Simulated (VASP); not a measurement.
# Mg2Ti (R32) in VASP: settings compared

Aim: see how the results for Mg2Ti move with the level of theory and the settings. Levels: PBE, MS2. Tasks: single point, electrostatic potential.

Program: VASP 6.6.1. These are calculated values, not measurements. Logs are shortened: lines on timing, memory, paths and dates and some standing lists are left out, and cuts for length are marked.

## Step 1: The structure

The structure is trigonal, space group R32 (No. 155). Conventional cell: a = 5.294 Å, b = 5.294 Å, c = 15.414 Å, α = 90.00°, β = 90.00°, γ = 120.00°. Around Ti (site symmetry 3) lie 9 Mg at 3.06 to 3.12 Å and 3 Ti at 3.06 Å. Mg (site symmetry 2) is surrounded by 8 Mg at 3.04 to 3.12 Å and 4 Ti at 3.11 to 3.12 Å. Around Mg (site symmetry 32) lie 6 Ti at 3.06 Å and 6 Mg at 3.12 Å.

The cell comes from a database or a generator and needn't be the stable form of this composition.

## Step 2: Single point, PBE

INCAR reads:

```
PREC = Accurate
ENCUT = 520
EDIFF = 1E-6
ISMEAR = 0
SIGMA = 0.05
LREAL = False
LASPH = True
NELM = 100
ALGO = Fast
ISIF = 2
LWAVE = False
LCHARG = False
GGA = PE
```

KPOINTS reads:

```
regular mesh
0
Gamma
  6 6 6
```

POSCAR reads:

```
Mg2Ti
1.0
    2.6470241620      1.5282601125      5.1379930041
   -2.6470241620      1.5282601125      5.1379930041
    0.0000000000     -3.0565202250      5.1379930041
Ti Mg
2 4
Direct
    0.1675770000      0.1675770000      0.1675770000
    0.8324230000      0.8324230000      0.8324230000
    0.6685160000      0.3314840000      0.0000000000
    0.5000000000      0.5000000000      0.5000000000
    0.0000000000      0.6685160000      0.3314840000
    0.3314840000      0.0000000000      0.6685160000
```

Potentials or basis: VASP PAW PBE potentials, release 54 (Ti_sv, Mg).

The run is started by

```bash
> cat potpaw_PBE.54/Ti_sv/POTCAR potpaw_PBE.54/Mg/POTCAR > POTCAR
> mpirun -np 1 vasp_std > vasp.out
```

OUTCAR:

```text
PREC = Accurate
   ENCUT = 520
   EDIFF = 1E-6
   ISMEAR = 0
   LREAL = False
   LASPH = True
   NELM = 100
   ISIF = 2
   GGA = PE

 ion  position               nearest neighbor table
   1  0.168  0.168  0.168-   4 3.06   4 3.06   4 3.06   5 3.11   3 3.11   6 3.11   3 3.12   6 3.12
                             5 3.12
   2  0.832  0.832  0.832-   4 3.06   4 3.06   4 3.06   6 3.11   3 3.11   5 3.11   3 3.12   6 3.12
                             5 3.12
   3  0.669  0.331  0.000-   6 3.04   5 3.04   6 3.07   5 3.07   6 3.07   5 3.07   1 3.11   2 3.11
                             4 3.12   4 3.12   1 3.12   2 3.12
   4  0.500  0.500  0.500-   1 3.06   1 3.06   2 3.06   2 3.06   1 3.06   2 3.06   6 3.12   5 3.12
                             3 3.12   3 3.12   5 3.12   6 3.12
   5  0.000  0.669  0.331-   3 3.04   6 3.04   3 3.07   6 3.07   6 3.07   3 3.07   1 3.11   2 3.11
                             4 3.12   4 3.12   1 3.12   2 3.12
   6  0.331  0.000  0.669-   3 3.04   5 3.04   3 3.07   5 3.07   5 3.07   3 3.07   2 3.11   1 3.11
                             4 3.12   4 3.12   1 3.12   2 3.12

  LATTYP: Found a trigonal (rhomboedric) cell.
 ALAT       =     5.9784017928
 COS(alpha) =     0.6079191710

  Lattice vectors:

 A1 = (   2.6470241620,   1.5282601125,   5.1379930041)
 A2 = (  -2.6470241620,   1.5282601125,   5.1379930041)
 A3 = (   0.0000000000,  -3.0565202250,   5.1379930041)

Analysis of symmetry for initial positions (statically):
=====================================================================
 Subroutine PRICEL returns:
 Original cell was already a primitive cell.

 Routine SETGRP: Setting up the symmetry group for a
 trigonal (rhombohedral) supercell.

 Subroutine GETGRP returns: Found  6 space group operations
 (whereof  6 operations were pure point group operations)
 out of a pool of 12 trial point group operations.

The static configuration has the point symmetry D_3 .

Analysis of symmetry for dynamics (positions and initial velocities):
=====================================================================
 Subroutine PRICEL returns:
 Original cell was already a primitive cell.

 Routine SETGRP: Setting up the symmetry group for a
 trigonal (rhombohedral) supercell.

 Subroutine GETGRP returns: Found  6 space group operations
 (whereof  6 operations were pure point group operations)
 out of a pool of 12 trial point group operations.

The dynamic configuration has the point symmetry D_3 .

 Subroutine INISYM returns: Found  6 space group operations
 (whereof  6 operations are pure point group operations),
 and found     1 'primitive' translations

----------------------------------------------------------------------------------------

                                     Primitive cell

  volume of cell :     124.7096

  direct lattice vectors                    reciprocal lattice vectors
     2.647024162  1.528260112  5.137993004     0.188891362  0.109056479  0.064876175
    -2.647024162  1.528260112  5.137993004    -0.188891362  0.109056479  0.064876175
     0.000000000 -3.056520225  5.137993004     0.000000000 -0.218112958  0.064876175

  length of vectors
     5.978401793  5.978401793  5.978401793     0.227556983  0.227556983  0.227556983

  position of ions in fractional coordinates (direct lattice)
     0.167577000  0.167577000  0.167577000
     0.832423000  0.832423000  0.832423000
     0.668516000  0.331484000  0.000000000
     0.500000000  0.500000000  0.500000000
     1.000000000  0.668516000  0.331484000
     0.331484000  1.000000000  0.668516000

  ion indices of the primitive-cell ions
   primitive index   ion index
                 1           1
                 2           2
                 3           3
                 4           4
                 5           5
                 6           6

----------------------------------------------------------------------------------------

 KPOINTS: regular mesh

Automatic generation of k-mesh.
 Grid dimensions read from file:
 generate k-points for:    6    6    6

 Generating k-lattice:

  Cartesian coordinates                     Fractional coordinates (reciprocal lattice)
     0.031481894  0.018176080  0.010812696     0.166666667 -0.000000000  0.000000000
    -0.031481894  0.018176080  0.010812696    -0.000000000  0.166666667  0.000000000
     0.000000000 -0.036352160  0.010812696     0.000000000  0.000000000  0.166666667

  Length of vectors
     0.037926164  0.037926164  0.037926164

  Shift w.r.t. Gamma in fractional coordinates (k-lattice)
     0.000000000  0.000000000  0.000000000

 Subroutine IBZKPT returns following result:
 ===========================================

 Found     32 irreducible k-points:

 Following reciprocal coordinates:
            Coordinates               Weight
  0.000000  0.000000  0.000000      1.000000
  0.166667 -0.000000  0.000000      6.000000
  0.333333 -0.000000  0.000000      6.000000
  0.500000  0.000000  0.000000      3.000000
  0.166667  0.166667  0.000000      6.000000
  0.333333  0.166667  0.000000     12.000000
[... 16 lines left out ...]
  0.500000  0.500000  0.166667      6.000000
 -0.333333  0.500000  0.166667     12.000000
 [... further k-points ...]
   k-points           NKPTS =     32   k-points in BZ     NKDIM =     32   number of bands    NBANDS=     20
   number of dos      NEDOS =    301   number of ions     NIONS =      6
   total plane-waves  NPLWV = 110592
   dimension x,y,z NGX =    48 NGY =   48 NGZ =   48
   dimension x,y,z NGXF=    96 NGYF=   96 NGZF=   96
   ions per type =               2   4
   NGX,Y,Z   is equivalent  to a cutoff of  13.35, 13.35, 13.35 a.u.
   NGXF,Y,Z  is equivalent  to a cutoff of  26.70, 26.70, 26.70 a.u.
 SYSTEM =  unknown system
   PREC   = accura    normal or accurate (medium, high low for compatibility)
   ISTART =      0    job   : 0-new  1-cont  2-samecut
   ICHARG =      2    charge: 1-file 2-atom 10-const
   ISPIN  =      1    spin polarized calculation?
   LNONCOLLINEAR =      F non collinear calculations
   LSORBIT =      F    spin-orbit coupling
   LASPH  =      T    aspherical Exc in radial PAW
   ENCUT  =  520.0 eV  38.22 Ry    6.18 a.u.  11.12 11.12 11.12*2*pi/ulx,y,z
   NELM   =    100;   NELMIN=  2; NELMDL= -5     # of ELM steps
   EDIFF  = 0.1E-05   stopping-criterion for ELM
   LREAL  =      F    real-space projection
   EDIFFG = 0.1E-04   stopping-criterion for IOM
   NSW    =      0    number of steps for IOM
   IBRION =     -1    ionic relax: 0-MD 1-quasi-New 2-CG
   NFREE  =      0    steps in history (QN), initial steepest desc. (CG)
   ISIF   =      2    stress and relaxation
   ISYM   =      2    0-nonsym 1-usesym 2-fastsym
   POTIM  = 0.5000    time-step for ionic-motion
   TEBEG  =    0.0;   TEEND  =   0.0 temperature during run
   PSTRESS=    0.0 pullay stress
   NELECT =      32.0000    total number of electrons
   NUPDOWN=      -1.0000    fix difference up-down
   EMIN   =  10.00;   EMAX   =-10.00  energy-range for DOS
   EFERMI =   0.00;   METHOD = LEGACY
   ISMEAR =     0;   SIGMA  =   0.05  broadening in eV -4-tet -1-fermi 0-gaus
   EFERMI_NEDOS =   21; number of points for ismear=-14 and -15
   IALGO  =     68    algorithm
   IMIX   =      4    mixing-type and parameters
     AMIX     =   0.40;   BMIX     =  1.00
     AMIX_MAG =   1.60;   BMIX_MAG =  1.00
  volume/ion in A,a.u.               =      20.78       140.26
  Fermi-wavevector in a.u.,A,eV,Ry     =   1.040299  1.965880 14.724524  1.082222
  Thomas-Fermi vector in A             =   2.174868
   LORBIT       =      0    0 simple, 1 ext, 2 COOP (PROOUT), +10 PAW based schemes
   GGA     = PE    functional components
   LHFCALC =     F    Hartree Fock is set to
   AEXX    =    0.0000 exact exchange contribution
   IVDW    =     0    specifies the selected vdW correction
   LEPSILON=     F    determine dielectric tensor
   LRPA    =     F    only Hartree local field effects (RPA)
 non-spin polarized calculation
 RMM-DIIS sequential band-by-band and
 Gauss-broadening in eV      SIGMA  =   0.05
  energy-cutoff  :      520.00
  volume of cell :      124.71
 maximum number of plane-waves:      3373
 NGX is ok and might be reduce to    48
   NGX = 23   NGY = 23   NGZ = 23

 number of electron      31.9999998 magnetization

 Free energy of the ion-electron system (eV)
  ---------------------------------------------------
  ext. energy  EPLUGINS =         0.00000000
  ---------------------------------------------------
  free energy    TOTEN  =       -20.25475273 eV

  energy without entropy =      -20.23719310  energy(sigma->0) =      -20.24597292

 E-fermi :   3.9933     XC(G=0):  -9.4204

 val. band max:        3.9931606170   @ k =   0.5000   0.5000   0.5000
 cond. band min:       3.9942972189   @ k =   0.3333   0.3333   0.0000
 fundamental gap:      0.0011366019
 Fermi energy:         3.9932953441

 k-point     1 :       0.0000    0.0000    0.0000
  band No.  band energies     occupation
      1     -52.9378      2.00000
      2     -52.9053      2.00000
      3     -29.2309      2.00000
      4     -29.2309      2.00000
      5     -29.2035      2.00000
      6     -29.1696      2.00000
[... 12 lines left out ...]
     19       4.6714      0.00000
     20       4.7256      0.00000

 k-point     2 :       0.1667   -0.0000    0.0000
  band No.  band energies     occupation
      1     -52.9359      2.00000
      2     -52.9073      2.00000
      3     -29.2339      2.00000
      4     -29.2239      2.00000
      5     -29.2015      2.00000
      6     -29.1717      2.00000
[... 12 lines left out ...]
     19       4.7364      0.00000
     20       4.9912      0.00000
[... 465 lines left out ...]
      3     -29.2396      2.00000
      4     -29.2070      2.00000
      5     -29.1966      2.00000
      6     -29.1767      2.00000
[... 12 lines left out ...]
     19       5.3173      0.00000
     20       5.4959      0.00000

 k-point    24 :      -0.3333    0.5000    0.1667
  band No.  band energies     occupation
      1     -52.9270      2.00000
      2     -52.9162      2.00000
      3     -29.2449      2.00000
      4     -29.1929      2.00000
      5     -29.1887      2.00000
      6     -29.1809      2.00000
[... 12 lines left out ...]
     19       5.3151      0.00000
     20       5.5322      0.00000

 [... further k-points ...]

------------------------ aborting loop because EDIFF is reached ----------------------------------------

  FORCE on cell =-STRESS in cart. coord.  units (eV):
  Direction    XX          YY          ZZ          XY          YZ          ZX
  --------------------------------------------------------------------------------------
  -------------------------------------------------------------------------------------
  Total       -1.2427549     -1.2427549     -0.4378598      0.0000000      0.0000000     -0.0000000
  in kB      -15.9659997    -15.9659997     -5.6253003      0.0000000      0.0000000     -0.0000000
  external PRESSURE =     -12.5190999 kB  Pullay stress =       0.0000000 kB

 VOLUME and BASIS-vectors are now :
 -----------------------------------------------------------------------------
  energy-cutoff  :      520.00
  volume of cell :      124.71
      direct lattice vectors                 reciprocal lattice vectors
     2.647024162  1.528260112  5.137993004     0.188891362  0.109056479  0.064876175
    -2.647024162  1.528260112  5.137993004    -0.188891362  0.109056479  0.064876175
     0.000000000 -3.056520225  5.137993004     0.000000000 -0.218112958  0.064876175

 POSITION                                       TOTAL-FORCE (eV/Angst)
 -----------------------------------------------------------------------------------
      0.00000      0.00000      2.58303         0.000000      0.000000     -0.340984
      0.00000      0.00000     12.83095         0.000000     -0.000000      0.340984
      0.89213      1.52826      5.13799         0.008743     -0.000000      0.000000
      0.00000      0.00000      7.70699         0.000000     -0.000000      0.000000
     -1.76958      0.00848      5.13799        -0.004372      0.007572      0.000000
      0.87745     -1.53674      5.13799        -0.004372     -0.007572      0.000000
 -----------------------------------------------------------------------------------
    total drift:                               -0.000000     -0.000000      0.000000

  FREE ENERGIE OF THE ION-ELECTRON SYSTEM (eV)
  ---------------------------------------------------
  free  energy   TOTEN  =       -20.2547527342 eV

  energy  without entropy=      -20.2371931039  energy(sigma->0) =      -20.24597292
```

Wall time 3.3 min (1 thread of Intel Xeon 6975P-C (Granite Rapids), shared host); peak memory 0.37 GiB.

What came out:

```
Free energy            : -20.2548 eV
Pressure               : -1.3 GPa
Largest force          : 0.341 eV/Å
Band gap on the k mesh : none (metal or under the smearing width)
```

Forces on the atoms (eV/Å):
```
Ti   0.000  0.000 -0.341
Ti   0.000  0.000  0.341
Mg   0.009  0.000  0.000
Mg   0.000  0.000  0.000
Mg  -0.004  0.008  0.000
Mg  -0.004 -0.008  0.000
```

Levels at points of the mesh, in eV from the Fermi level:
```csv
k point,band 13,band 14,band 15,band 16,band 17,band 18,band 19,band 20
"(0.00, 0.00, 0.00)",-0.84,-0.30,-0.30,0.13,0.14,0.14,0.68,0.73
"(0.50, 0.00, 0.00)",-1.35,-0.71,-0.45,-0.20,-0.12,0.32,0.50,1.63
"(0.50, 0.50, 0.00)",-1.74,-1.20,-0.32,-0.02,0.00,0.18,1.41,1.62
"(0.50, 0.50, 0.50)",-0.44,-0.41,-0.15,-0.15,0.00,0.00,1.04,1.09
```

[end of part 1 of 2]
